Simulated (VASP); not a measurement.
# ZrO2: VASP by hand and through ASE, part 3 of 3

Do runs on ZrO2 driven from ASE scripts give what the hand-typed input gives? All runs use r2SCAN. Left out of this account: at least 1 further run (self-consistent run: it stopped with no message). The start is a cell from a database of measured crystal structures.

VASP 6.6.1; r2SCAN; plane waves and PAW (Zr_sv, O).

So far. Step 4 (Self-consistent run (r2SCAN, through ASE)): The energy equals that of the run typed by hand within 0.01 meV an atom. Step 5 (Full relaxation (r2SCAN, through ASE)): It ends with a largest force of 0.003 eV/Å and a pressure of -0.01 GPa.

## 6. Equation of state by an ASE loop (r2SCAN)

An ASE loop scales the volume at fixed shape and fractional positions and fits the energies, which gives the bulk modulus of a clamped cell from energies alone.

File run.py:

```python
import numpy as np
from ase.calculators.vasp import Vasp
from ase.io import read
from ase.eos import EquationOfState
from ase.units import GPa

atoms = read('ZrO2.cif')

calc = Vasp(
    xc='r2scan',
    pp='PBE',
    prec='Accurate',
    encut=520,
    ediff=1e-06,
    nelm=100,
    ismear=-1,
    sigma=0.05,
    lreal=False,
    algo='Normal',
    lasph=True,
    nbands=30,
    lorbit=11,
    lwave=False,
    lcharg=False,
    kpar=4,
    isif=2,
    pp_version='64',
    setups={'Zr': '_sv', 'O': ''},
    kpts=(7, 7, 5),
    gamma=True,
    txt='vasp.out',
)
atoms.calc = calc

cell, volumes, energies = atoms.get_cell(), [], []
for x in [0.94, 0.96, 0.98, 1.0, 1.02, 1.04, 1.06]:
    atoms.set_cell(cell * x ** (1 / 3), scale_atoms=True)
    volumes.append(atoms.get_volume())
    energies.append(atoms.get_potential_energy())
    print(f"{x:.2f}  V = {volumes[-1]:.4f} A^3  E = {energies[-1]:.6f} eV")
v0, e0, b0 = EquationOfState(volumes, energies, eos="birchmurnaghan").fit()
print(f"V0 = {v0:.4f} A^3  E0 = {e0:.6f} eV  B0 = {b0 / GPa:.2f} GPa")
```

File ZrO2.cif:

```cif
data_ZrO2
_cell_length_a 3.59610000
_cell_length_b 3.59610000
_cell_length_c 5.17700000
_cell_angle_alpha 90.00000000
_cell_angle_beta 90.00000000
_cell_angle_gamma 90.00000000
_space_group_name_H-M_alt 'P1'
_space_group_name_Hall 'P 1'
_space_group_IT_number 1
loop_
_space_group_symop_operation_xyz
'x,y,z'
loop_
_atom_site_label
_atom_site_type_symbol
_atom_site_symmetry_multiplicity
_atom_site_Wyckoff_symbol
_atom_site_fract_x
_atom_site_fract_y
_atom_site_fract_z
_atom_site_occupancy
Zr1 Zr 1 a 0.0000000000 0.0000000000 0.0000000000 1
Zr2 Zr 1 a 0.5000000000 0.5000000000 0.5000000000 1
O1 O 1 a 0.0000000000 0.5000000000 0.2030000000 1
O2 O 1 a 0.0000000000 0.5000000000 0.7030000000 1
O3 O 1 a 0.5000000000 0.0000000000 0.2970000000 1
O4 O 1 a 0.5000000000 0.0000000000 0.7970000000 1
```

PAW data sets: Zr_sv and O (PBE family, release 64).

Launch:

```bash
export ASE_VASP_COMMAND="mpirun -np 4 vasp_std"
python run.py
```

The log of the run:

```text
0.94  V = 62.9317 A^3  E = -91.604065 eV
0.96  V = 64.2707 A^3  E = -91.745689 eV
0.98  V = 65.6097 A^3  E = -91.834125 eV
1.00  V = 66.9486 A^3  E = -91.874429 eV
1.02  V = 68.2876 A^3  E = -91.871556 eV
1.04  V = 69.6266 A^3  E = -91.829452 eV
1.06  V = 70.9655 A^3  E = -91.752099 eV
V0 = 67.5168 A^3  E0 = -91.878256 eV  B0 = 250.05 GPa
```

Wall time 17 min (4 MPI ranks of AMD EPYC 7R43, shared host); peak memory 0.68 GiB; 65 min of CPU time.

The INCAR that ASE wrote:

```
ENCUT = 520.000000
SIGMA = 0.050000
EDIFF = 1.00e-06
ALGO = Normal
METAGGA = R2SCAN
PREC = Accurate
ISIF = 2
ISMEAR = -1
KPAR = 4
LORBIT = 11
NBANDS = 30
NELM = 100
LASPH = .TRUE.
LCHARG = .FALSE.
LWAVE = .FALSE.
LREAL = .FALSE.
```

The KPOINTS that ASE wrote:

```
KPOINTS created by Atomic Simulation Environment
0
Gamma
7 7 5
0 0 0
```

VASP's own log, vasp.out (the last of its runs):

```text
[banner, memory and clock lines left out]
running    4 mpi-ranks, on    1 nodes
 distrk:  each k-point on    1 cores,    4 groups
 distr:  one band on    1 cores,    1 groups

 POSCAR found type information on POSCAR ZrO
 POSCAR found :  2 types and       6 ions
 [... a notice as in an earlier step ...]

 LDA part: xc-table for (None), standard interpolation
 POSCAR, INCAR and KPOINTS ok, starting setup
 FFT: planning ... GRIDC
 FFT: planning ... GRID_SOFT
 FFT: planning ... GRID
 WAVECAR not read
 WARNING: random wavefunctions but no delay for mixing, default for NELMDL
 entering main loop
       N       E                     dE             d eps       ncg     rms          rms(c)
DAV:   1     0.399937501756E+03    0.39994E+03   -0.28151E+04  1800   0.167E+03
DAV:   2    -0.915944855907E+02   -0.49153E+03   -0.47487E+03  2360   0.444E+02
DAV:   3    -0.121567527889E+03   -0.29973E+02   -0.29824E+02  2660   0.103E+02
DAV:   4    -0.123686095531E+03   -0.21186E+01   -0.21149E+01  2892   0.208E+01
DAV:   5    -0.123729941662E+03   -0.43846E-01   -0.43844E-01  2310   0.247E+00    0.333E+01
DAV:   6    -0.912134403867E+02    0.32517E+02   -0.39993E+01  2172   0.462E+01    0.109E+01
DAV:   7    -0.916860155023E+02   -0.47258E+00   -0.38185E+00  2364   0.116E+01    0.509E+00
DAV:   8    -0.918824961256E+02   -0.19648E+00   -0.18795E+00  2054   0.798E+00    0.254E+00
DAV:   9    -0.917474709225E+02    0.13503E+00   -0.60987E-01  2592   0.427E+00    0.422E-01
DAV:  10    -0.917523097081E+02   -0.48388E-02   -0.49022E-02  2506   0.109E+00    0.301E-01
DAV:  11    -0.917526308143E+02   -0.32111E-03   -0.21993E-03  2440   0.380E-01    0.174E-01
DAV:  12    -0.917520983979E+02    0.53242E-03   -0.29798E-03  2174   0.266E-01    0.387E-02
DAV:  13    -0.917520982949E+02    0.10293E-06   -0.14983E-04  2572   0.713E-02    0.910E-03
DAV:  14    -0.917520990385E+02   -0.74359E-06   -0.42383E-06  2058   0.140E-02
   1 F= -.91752099E+02 E0= -.91752099E+02  d E =-.233888E-11
```

From OUTCAR (step 6):

```text
   ENCUT  =  520.0 eV  38.22 Ry    6.18 a.u.   6.82  6.82  9.81*2*pi/ulx,y,z

   NELECT =      48.0000    total number of electrons

 E-fermi :   6.7924

 k-point     1 :       0.0000    0.0000    0.0000
  band No.  band energies     occupation
    ...
     20       4.2719      2.00000
     21       5.0580      2.00000
     22       5.4022      2.00000
     23       5.4388      2.00000
     24       5.4388      2.00000
     25       9.8625      0.00000
     26      10.3056      0.00000
     27      10.8613      0.00000
     28      10.9879      0.00000
     29      12.2112      0.00000
    ...

  Total       -5.3991410     -5.3991410     -4.3924744      0.0000000      0.0000000      0.0000000
  in kB     -121.8955087   -121.8955087    -99.1681638      0.0000000      0.0000000      0.0000000
  external PRESSURE =    -114.3197270 kB  Pullay stress =       0.0000000 kB

 POSITION                                       TOTAL-FORCE (eV/Angst)
 -----------------------------------------------------------------------------------
      0.00000      0.00000      0.00000        -0.000000     -0.000000      0.000000
      1.83331      1.83331      2.63927         0.000000      0.000000      0.000000
      0.00000      1.83331      1.07154         0.000000     -0.000000     -0.302611
      0.00000      1.83331      3.71081        -0.000000     -0.000000     -0.302611
      1.83331      0.00000      1.56773        -0.000000     -0.000000      0.302611
      1.83331      0.00000      4.20699         0.000000     -0.000000      0.302611
 -----------------------------------------------------------------------------------
    total drift:                                0.000000      0.000000      0.000000

  FREE ENERGIE OF THE ION-ELECTRON SYSTEM (eV)
  ---------------------------------------------------
  free  energy   TOTEN  =       -91.7520990385 eV

  energy  without entropy=      -91.7520990385  energy(sigma->0) =      -91.75209904

[... 5 parts as in an earlier step ...]

[... 11 further parts left out ...]
```

Numbers from this step:

| Quantity | Value |
| --- | --- |
| bulk modulus | 250.1 GPa |
| equilibrium volume of the fit | 11.25 Å³/atom |

The fit over cells of fixed shape and fractional positions puts the volume -0.53 % from the relaxed one.

## 7. BFGS in ASE (r2SCAN)

Here ASE drives the relaxation and calls VASP for forces and stress at each step.

File run.py:

```python
import numpy as np
from ase.calculators.vasp import Vasp
from ase import Atoms
from ase.optimize import BFGS
from ase.filters import FrechetCellFilter

atoms = Atoms(['Zr', 'Zr', 'O', 'O', 'O', 'O'],
              cell=[[3.5961, 0.0, 0.0], [0.0, 3.5961, 0.0], [0.0, 0.0, 5.177]],
              scaled_positions=[[0.0, 0.0, 0.0], [0.5, 0.5, 0.5], [0.0, 0.5, 0.203], [0.0, 0.5, 0.703], [0.5, 0.0, 0.297], [0.5, 0.0, 0.797]],
              pbc=True)

calc = Vasp(
    xc='r2scan',
    pp='PBE',
    prec='Accurate',
    encut=520,
    ediff=1e-06,
    nelm=100,
    ismear=-1,
    sigma=0.05,
    lreal=False,
    algo='Normal',
    lasph=True,
    nbands=30,
    lorbit=11,
    lwave=False,
    lcharg=False,
    kpar=4,
    isif=2,
    pp_version='64',
    setups={'Zr': '_sv', 'O': ''},
    kpts=(7, 7, 5),
    gamma=True,
    txt='vasp.out',
)
atoms.calc = calc

BFGS(FrechetCellFilter(atoms)).run(fmax=0.02, steps=30)
print("cell (A, degrees):", np.round(atoms.cell.cellpar(), 4))
print("volume (A^3):", round(atoms.get_volume(), 4))
print("energy (eV):", round(atoms.get_potential_energy(), 6))
print("Fermi level (eV):", round(calc.get_fermi_level(), 4))
print("forces (eV/A):")
print(np.round(atoms.get_forces(), 4))
print("stress (GPa, Voigt, tension positive):", np.round(atoms.get_stress() * 160.21766, 3))
```

The log of the run:

```text
Step     Time          Energy          fmax
BFGS:    0 --:--:--      -91.874429        0.177513
BFGS:    1 --:--:--      -91.875381        0.162395
BFGS:    2 --:--:--      -91.881140        0.066718
BFGS:    3 --:--:--      -91.881577        0.063892
BFGS:    4 --:--:--      -91.884203        0.062698
BFGS:    5 --:--:--      -91.884529        0.036199
BFGS:    6 --:--:--      -91.884499        0.022879
BFGS:    7 --:--:--      -91.884501        0.023363
BFGS:    8 --:--:--      -91.884490        0.016802
cell (A, degrees): [ 3.6035  3.6035  5.2227 90.     90.     90.    ]
volume (A^3): 67.8182
energy (eV): -91.88449
Fermi level (eV): 7.1224
forces (eV/A):
[[ 0.     -0.      0.    ]
 [ 0.     -0.      0.    ]
 [ 0.     -0.      0.0034]
 [ 0.     -0.      0.0034]
 [ 0.      0.     -0.0034]
 [ 0.      0.     -0.0034]]
stress (GPa, Voigt, tension positive): [-0.031 -0.031 -0.238  0.    -0.    -0.   ]
```

Wall time 20 min (4 MPI ranks); peak memory 0.67 GiB; 78 min of CPU time.

The INCAR that ASE wrote:

```
ENCUT = 520.000000
SIGMA = 0.050000
EDIFF = 1.00e-06
ALGO = Normal
METAGGA = R2SCAN
PREC = Accurate
ISIF = 2
ISMEAR = -1
KPAR = 4
LORBIT = 11
NBANDS = 30
NELM = 100
LASPH = .TRUE.
LCHARG = .FALSE.
LWAVE = .FALSE.
LREAL = .FALSE.
```

The KPOINTS that ASE wrote:

```
KPOINTS created by Atomic Simulation Environment
0
Gamma
7 7 5
0 0 0
```

vasp.out (the last of its runs):

```text
[... set-up lines as in an earlier step ...]
 entering main loop
       N       E                     dE             d eps       ncg     rms          rms(c)
DAV:   1     0.406223756541E+03    0.40622E+03   -0.28175E+04  1800   0.167E+03
DAV:   2    -0.918887909250E+02   -0.49811E+03   -0.48081E+03  2372   0.453E+02
DAV:   3    -0.121472364374E+03   -0.29584E+02   -0.29446E+02  2696   0.103E+02
DAV:   4    -0.123496568313E+03   -0.20242E+01   -0.20207E+01  2830   0.205E+01
DAV:   5    -0.123532961355E+03   -0.36393E-01   -0.36390E-01  2352   0.251E+00    0.375E+01
DAV:   6    -0.913470686142E+02    0.32186E+02   -0.38209E+01  2170   0.467E+01    0.127E+01
DAV:   7    -0.918295042639E+02   -0.48244E+00   -0.40705E+00  2376   0.121E+01    0.564E+00
DAV:   8    -0.920493762796E+02   -0.21987E+00   -0.21809E+00  2028   0.869E+00    0.286E+00
DAV:   9    -0.918819284679E+02    0.16745E+00   -0.71031E-01  2532   0.478E+00    0.404E-01
DAV:  10    -0.918841708763E+02   -0.22424E-02   -0.46411E-02  2522   0.109E+00    0.265E-01
DAV:  11    -0.918850050437E+02   -0.83417E-03   -0.25675E-03  2350   0.409E-01    0.178E-01
DAV:  12    -0.918844990550E+02    0.50599E-03   -0.21139E-03  2114   0.238E-01    0.336E-02
DAV:  13    -0.918844896716E+02    0.93834E-05   -0.14082E-04  2388   0.672E-02    0.737E-03
DAV:  14    -0.918844906931E+02   -0.10215E-05   -0.51684E-06  2256   0.147E-02    0.709E-03
DAV:  15    -0.918844901773E+02    0.51580E-06   -0.24125E-06  1730   0.106E-02
   1 F= -.91884490E+02 E0= -.91884490E+02  d E =-.174964E-10
```

From OUTCAR (step 7):

```text
   ENCUT  =  520.0 eV  38.22 Ry    6.18 a.u.   6.70  6.70  9.71*2*pi/ulx,y,z

   NELECT =      48.0000    total number of electrons

 E-fermi :   7.1224

 k-point     1 :       0.0000    0.0000    0.0000
  band No.  band energies     occupation
    ...
     20       4.6398      2.00000
     21       5.2714      2.00000
     22       5.8122      2.00000
     23       5.8490      2.00000
     24       5.8490      2.00000
     25      10.5306      0.00000
     26      11.0311      0.00000
     27      11.7297      0.00000
     28      11.7800      0.00000
     29      13.1480      0.00000
    ...

  Total        0.0132457      0.0132457      0.1008137      0.0000000     -0.0000000      0.0000000
  in kB        0.3129243      0.3129243      2.3816838      0.0000000     -0.0000000      0.0000000
  external PRESSURE =       1.0025108 kB  Pullay stress =       0.0000000 kB

 POSITION                                       TOTAL-FORCE (eV/Angst)
 -----------------------------------------------------------------------------------
      0.00000      0.00000      0.00000         0.000000     -0.000000      0.000000
      1.80175      1.80175      2.61135         0.000000     -0.000000      0.000000
      0.00000      1.80175      1.03245         0.000000     -0.000000      0.003440
      0.00000      1.80175      3.64380         0.000000     -0.000000      0.003440
      1.80175     -0.00000      1.57890         0.000000      0.000000     -0.003440
      1.80175     -0.00000      4.19025         0.000000      0.000000     -0.003440
 -----------------------------------------------------------------------------------
    total drift:                                0.000000      0.000000      0.000000

  FREE ENERGIE OF THE ION-ELECTRON SYSTEM (eV)
  ---------------------------------------------------
  free  energy   TOTEN  =       -91.8844901773 eV

  energy  without entropy=      -91.8844901773  energy(sigma->0) =      -91.88449018

[... 4 parts as in an earlier step ...]

[... 12 further parts left out ...]
```

This step gave:

* optimizer steps: 8
* volume after bfgs: 11.30 Å³/atom

## 8. Side by side

| run | atoms | mesh | energy (eV/atom) | pressure (GPa) |
| --- | --- | --- | --- | --- |
| INCAR by hand | 6 | 7×7×5 | -15.31240 | 1.894 |
| ASE, structure read from an extended xyz file | 6 | 7×7×5 | -15.31240 | 1.898 |
| ASE, structure read from a CIF with its space group | 6 | 7×7×5 | -15.31240 | 1.898 |

## 9. Results

```
energy, INCAR by hand                                       : -15.31240 eV/atom
energy, ASE, structure read from an extended xyz file       : -15.31240 eV/atom
energy, ASE, structure read from a CIF with its space group : -15.31240 eV/atom
volume from VASP's own relaxation                           : 11.31 Å³/atom
volume from the fit of the ASE volume loop                  : 11.25 Å³/atom
volume from BFGS in ASE                                     : 11.30 Å³/atom
```

In words: With the structure read from an extended xyz file, ASE's run reproduces the energy of the run typed by hand. With the structure read from a CIF with its space group, ASE's run reproduces the energy of the run typed by hand. The routes to the equilibrium volume agree within 0.53 %. A relaxation follows the stress, which carries a basis-set error, while a volume loop fits energies; every loop stops at a tolerance; VASP's relaxation keeps the plane waves of its start, while ASE starts VASP afresh at each cell, and a loop at fixed shape can't relax anything but the volume.

[Lines on the potential files, build, host, timing and source positions are cut from VASP's logs without a mark.]

[Logs are printed without paths, hosts, clocks, repeated set-up lines and the standing remarks that a program may print on its own settings, such as how far it seeks lower states.]

[Hosts, paths, dates, database ids (printed as entryN), source tags and the programs' standing remarks are cut or masked in the printed files.]

[A measured line is paired with the nearest computed mode of its activity, which favours agreement.]

[In band tables of VASP the shares of atoms and orbitals are scaled to a sum of 1 inside the atoms' spheres.]
